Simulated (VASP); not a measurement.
# A VASP study of YSi (r2SCAN + rVV10): structure first, properties next, part 2 of 2

What structure and properties does r2SCAN + rVV10 give YSi, and how near are they to the measured ones? The start is a computed cell from the Materials Project.

VASP 6.6.1, plane waves and PAW; the level of theory is named at each step.

So far. Step 6 (Bands along the symmetry lines (r2SCAN + rVV10 + SOC)): Of the bands kept, 4 cross the Fermi level on this path (spinor bands, one electron each).

### Step 7. Field gradients at the nuclei (r2SCAN + rVV10)

This step: r2SCAN with rVV10; plane waves and PAW (Y_sv, Si) (VASP 6.6.1).

Field gradients probe how far the charge around each nucleus departs from cubic symmetry; LASPH keeps the non-spherical terms inside the spheres.

File INCAR:

```
SYSTEM = YSi
PREC = Accurate
ENCUT = 400
EDIFF = 1E-07
NELM = 100
ISMEAR = 0
SIGMA = 0.05
LREAL = .FALSE.
ALGO = Normal
METAGGA = R2SCAN
LUSE_VDW = .TRUE.
IVDW_NL = 2
BPARAM = 11.95
CPARAM = 0.0093
LASPH = .TRUE.
NBANDS = 21
LORBIT = 11
LWAVE = .FALSE.
LCHARG = .FALSE.
KPAR = 4
LEFG = .TRUE.
```

File POSCAR:

```
YSi
1.0
    2.1300801255     -5.2616154200      0.0000000000
    2.1300801255      5.2616154200      0.0000000000
    0.0000000000      0.0000000000      3.8524515209
Y Si
2 2
Direct
    0.1402724738      0.8597275262      0.2500000000
    0.8597275262      0.1402724738      0.7500000000
    0.4244722322      0.5755277678      0.2500000000
    0.5755277678      0.4244722322      0.7500000000
```

File KPOINTS:

```
Automatic mesh
0
Gamma
6 6 6
0 0 0
```

PAW data sets: Y_sv and Si (PBE family, release 64).

Run with:

```sh
$ mpirun -np 4 vasp_std
```

Run time: 4.6 min. Hardware: 4 MPI ranks of AMD EPYC 7R43, shared host; peak memory 1.5 GiB.

This step gave:

```yaml
bands: 21
irreducible_k_points: 52
free_energy_toten: -61.2192 eV
energy_at_zero_smearing: -61.2167 eV
fermi_energy: 5.627 eV
pressure: -0.008408 GPa
```

Electric field gradients, by row:

| atom | Vxx (V/Å²) | Vyy (V/Å²) | Vzz (V/Å²) | asymmetry |
| --- | --- | --- | --- | --- |
| Y1 | 8.749 | 8.131 | -16.88 | 0.037 |
| Y2 | 8.749 | 8.131 | -16.88 | 0.037 |
| Si3 | 20.85 | 6.684 | -27.53 | 0.514 |
| Si4 | 20.85 | 6.684 | -27.53 | 0.514 |

The largest gradient, -27.53 V/Å², sits on Si3 and like sites; the stable nuclei of Si have no quadrupole moment in their ground state, so NMR and NQR don't see it.

### Step 8. Independent-particle dielectric function (r2SCAN + rVV10)

LOPTICS sums transitions from filled to empty bands. The mesh is finer than in the run before. NBANDS is raised for it.

INCAR: that of step 7 with these lines changed.

```diff
@@ -3,3 +3,3 @@
 ENCUT = 400
-EDIFF = 1E-07
+EDIFF = 1E-06
 NELM = 100
@@ -15,3 +15,3 @@
 LASPH = .TRUE.
-NBANDS = 21
+NBANDS = 47
 LORBIT = 11
@@ -20,2 +20,4 @@
 KPAR = 4
-LEFG = .TRUE.
+LOPTICS = .TRUE.
+NEDOS = 1500
+CSHIFT = 0.1
```

POSCAR is that of step 7.

File KPOINTS:

```
Automatic mesh
0
Gamma
8 8 9
0 0 0
```

Run with:

```sh
$ mpirun -np 4 vasp_std
```

It took 13 min on 4 MPI ranks; peak memory 2.2 GiB; 52 min of CPU time.

These are independent-particle spectra without excitons or local fields, and fine structure depends on the mesh and on CSHIFT. The intraband (Drude) part is not in this spectrum.

This step gave:

| Item | Value |
| --- | --- |
| SCF cycles | 14 |
| bands | 47 |
| irreducible k-points | 105 |
| free energy (TOTEN) | -61.2513 eV |
| energy at zero smearing | -61.2498 eV |
| Fermi energy | 5.684 eV |
| pressure | -0.08912 GPa |

The imaginary dielectric function has structure finer than the step of the table below, so its rows give means over 1 eV, whole bins alone (the curve runs from 0 to 25.0 eV). Peaks (eV: height): xx 1.3: 16.8, 2.0: 18.5, 2.7: 15.8, 3.8: 13.9; yy 0.7: 35.5, 3.3: 15.9; zz 0.9: 11.7, 1.4: 16.1, 2.5: 15.6, 4.8: 11.1.

The imaginary dielectric function by photon energy; means over each step:

| photon energy (eV) | xx | yy | zz |
| --- | --- | --- | --- |
| 1 | 12.1 | 23.7 | 9.30 |
| 2 | 14.3 | 11.4 | 11.3 |
| 3 | 13.7 | 14.4 | 14.1 |
| 4 | 12.4 | 11.3 | 11.1 |
| 5 | 9.48 | 8.94 | 8.77 |
| 6 | 8.21 | 9.52 | 7.34 |
| 7 | 6.42 | 6.03 | 5.13 |
| 8 | 4.69 | 3.79 | 3.88 |
| 9 | 2.46 | 2.44 | 2.24 |
| 10 | 1.67 | 1.38 | 1.40 |
| 11 | 1.02 | 0.883 | 0.809 |
| 12 | 0.606 | 0.626 | 0.468 |
| 13 | 0.472 | 0.449 | 0.389 |
| 14 | 0.239 | 0.283 | 0.305 |
| 15 | 0.179 | 0.216 | 0.294 |
| 16 | 0.131 | 0.134 | 0.206 |
| 17 | 0.0997 | 0.121 | 0.136 |
| 18 | 0.0824 | 0.0972 | 0.104 |
| 19 | 0.0814 | 0.0805 | 0.0847 |
| 20 | 0.0794 | 0.0714 | 0.0753 |
| 21 | 0.0786 | 0.0591 | 0.0768 |
| 22 | 0.0823 | 0.0615 | 0.0722 |
| 23 | 0.359 | 0.418 | 0.385 |
| 24 | 0.682 | 0.813 | 0.679 |

The real dielectric function by photon energy:

| photon energy (eV) | xx | yy | zz |
| --- | --- | --- | --- |
| 0 | 24.4 | 41.7 | 19 |
| 1 | 20.5 | 8.42 | 17.2 |
| 2 | 11.1 | 10.8 | 14.1 |
| 3 | 4.16 | 6.61 | 6.21 |
| 4 | 1.58 | 0.125 | 0.135 |
| 5 | 0.0216 | 1.79 | -2.02 |
| 6 | -1.55 | -2.33 | -1.06 |
| 7 | -2.30 | -3.90 | -1.73 |
| 8 | -4.08 | -2.75 | -2.38 |
| 9 | -2.54 | -2.91 | -2.45 |
| 10 | -2.19 | -1.97 | -1.76 |
| 11 | -1.58 | -1.30 | -1.20 |
| 12 | -1.12 | -0.920 | -0.699 |
| 13 | -0.627 | -0.599 | -0.308 |
| 14 | -0.348 | -0.297 | -0.0469 |
| 15 | -0.0691 | -0.0353 | 0.161 |
| 16 | 0.163 | 0.176 | 0.272 |
| 17 | 0.342 | 0.358 | 0.422 |
| 18 | 0.509 | 0.514 | 0.579 |
| 19 | 0.673 | 0.667 | 0.718 |
| 20 | 0.789 | 0.805 | 0.856 |
| 21 | 0.943 | 0.965 | 1.01 |
| 22 | 1.15 | 1.19 | 1.20 |
| 23 | 1.68 | 1.81 | 1.77 |
| 24 | 1.31 | 1.38 | 1.28 |

### Step 9. A single point (r2SCAN + rVV10), changed input

A single point gives energy, forces and stress at these settings. Some settings are moved from the usual, to see what they do.

INCAR: that of step 8 with these lines changed.

```diff
@@ -15,3 +15,3 @@
 LASPH = .TRUE.
-NBANDS = 47
+NBANDS = 21
 LORBIT = 11
@@ -20,4 +20,2 @@
 KPAR = 4
-LOPTICS = .TRUE.
-NEDOS = 1500
-CSHIFT = 0.1
+ISIF = 2
```

POSCAR is that of step 8.

File KPOINTS:

```
Automatic mesh
0
Gamma
8 8 8
0 0 0
```

Run with:

```sh
$ mpirun -np 4 vasp_std
```

The job ended after 7.3 min (4 MPI ranks; peak memory 1.7 GiB).

Numbers from this step:

```
bands                   : 21
free energy (TOTEN)     : -61.2489 eV
energy at zero smearing : -61.2480 eV
Fermi energy            : 5.693 eV
pressure                : -0.07942 GPa
```

Force by atom:

| atom | x (eV/Å) | y (eV/Å) | z (eV/Å) | size |
| --- | --- | --- | --- | --- |
| Y1 | 0.0000 | -0.0553 | 0.0000 | 0.0553 |
| Y2 | 0.0000 | 0.0553 | 0.0000 | 0.0553 |
| Si3 | 0.0000 | 0.0121 | 0.0000 | 0.0121 |
| Si4 | 0.0000 | -0.0121 | 0.0000 | 0.0121 |

Against the sound run “Single point with fields (r2SCAN + rVV10)”, the energy at zero smearing moves by -7.8 meV an atom, the pressure by -0.07 GPa and the Fermi level by +0.07 eV.

### Step 10. Relaxing the atoms (r2SCAN + rVV10), changed input

This run is made with a changed input; what comes of it follows.

INCAR: that of step 9 with these lines changed.

```diff
@@ -4,3 +4,3 @@
 EDIFF = 1E-06
-NELM = 100
+NELM = 53
 ISMEAR = 0
@@ -20,2 +20,5 @@
 KPAR = 4
+IBRION = 2
+NSW = 30
 ISIF = 2
+EDIFFG = -0.01
```

POSCAR is that of step 9.

File KPOINTS:

```
Automatic mesh
0
Gamma
1 1 1
0 0 0
```

Run with:

```sh
$ mpirun -np 4 vasp_std
```

The job ended after 4.4 min (4 MPI ranks; peak memory 1.4 GiB).

The run was stopped at its time limit, by a STOPCAR file.

By then 2 ionic steps had been finished.

The fault in the input: one k point for a small cell (k-mesh = [1, 1, 1]). A small cell needs a mesh; Γ alone serves large cells only.

### Step 11. Summary of results

```json
{
  "relaxed volume": "21.59 Å³/atom",
  "relaxed conventional cell a, b, c": "4.260, 10.523, 3.852 Å",
  "space group after relaxing, within 0.02 Å": "Cmcm (No. 63)",
  "band gap": "none, a metal",
  "DOS at the Fermi level": "1.88 states/eV/cell",
  "band gap (r2SCAN + rVV10 + SOC)": "none, a metal",
  "largest field gradient Vzz": "-27.53 V/Å² on Si3"
}
```

In words: With r2SCAN + rVV10, YSi relaxes to 21.59 Å³/atom in space group Cmcm (held by the symmetry of the run) and comes out as a metal. Bands along the symmetry lines (r2SCAN + rVV10): Of the bands kept, 2 cross the Fermi level on this path. Bands along the symmetry lines (r2SCAN + rVV10 + SOC): Of the bands kept, 4 cross the Fermi level on this path (spinor bands, one electron each). The k-sampling is coarse for a metal, so the Fermi level, pressures and the shape of the cell carry errors. No search among competing phases was made, and a listed structure need not be the one stable at ambient conditions. All values are for a static lattice at zero temperature.

Comparison with the measured values:

| quantity | measured | r2SCAN with rVV10 |
| --- | --- | --- |
| lattice constant a (Å) | 4.26 | 4.260 (+0.0 %) |
| lattice constant b (Å) | 10.53 | 10.523 (-0.1 %) |
| lattice constant c (Å) | 3.83 | 3.852 (+0.6 %) |

Measured values from arxiv:2102.04113 (2021).

How well it matches: The lattice constant a matches within 0.05 %: good agreement. The lattice constant b is off by -0.1 %: good agreement. The lattice constant c is off by +0.6 %: good agreement. The grades are ours: good and fair within 0.7 and 1.5 % for the lattice constant a, 0.7 and 1.5 % for the lattice constant b and 0.8 and 2 % for the lattice constant c. For lattice constants the calculation has a static lattice, without zero-point motion or thermal expansion (measured at up to 300 K).

[Lines on the potential files, build, host, timing and source positions are cut from VASP's logs without a mark.]

[Logs are printed without paths, hosts, clocks, repeated set-up lines and the standing remarks that a program may print on its own settings, such as how far it seeks lower states.]

[Hosts, paths, dates, database ids (printed as entryN), source tags and the programs' standing remarks are cut or masked in the printed files.]

[A measured line is paired with the nearest computed mode of its activity, which favours agreement.]

[In band tables of VASP the shares of atoms and orbitals are scaled to a sum of 1 inside the atoms' spheres.]
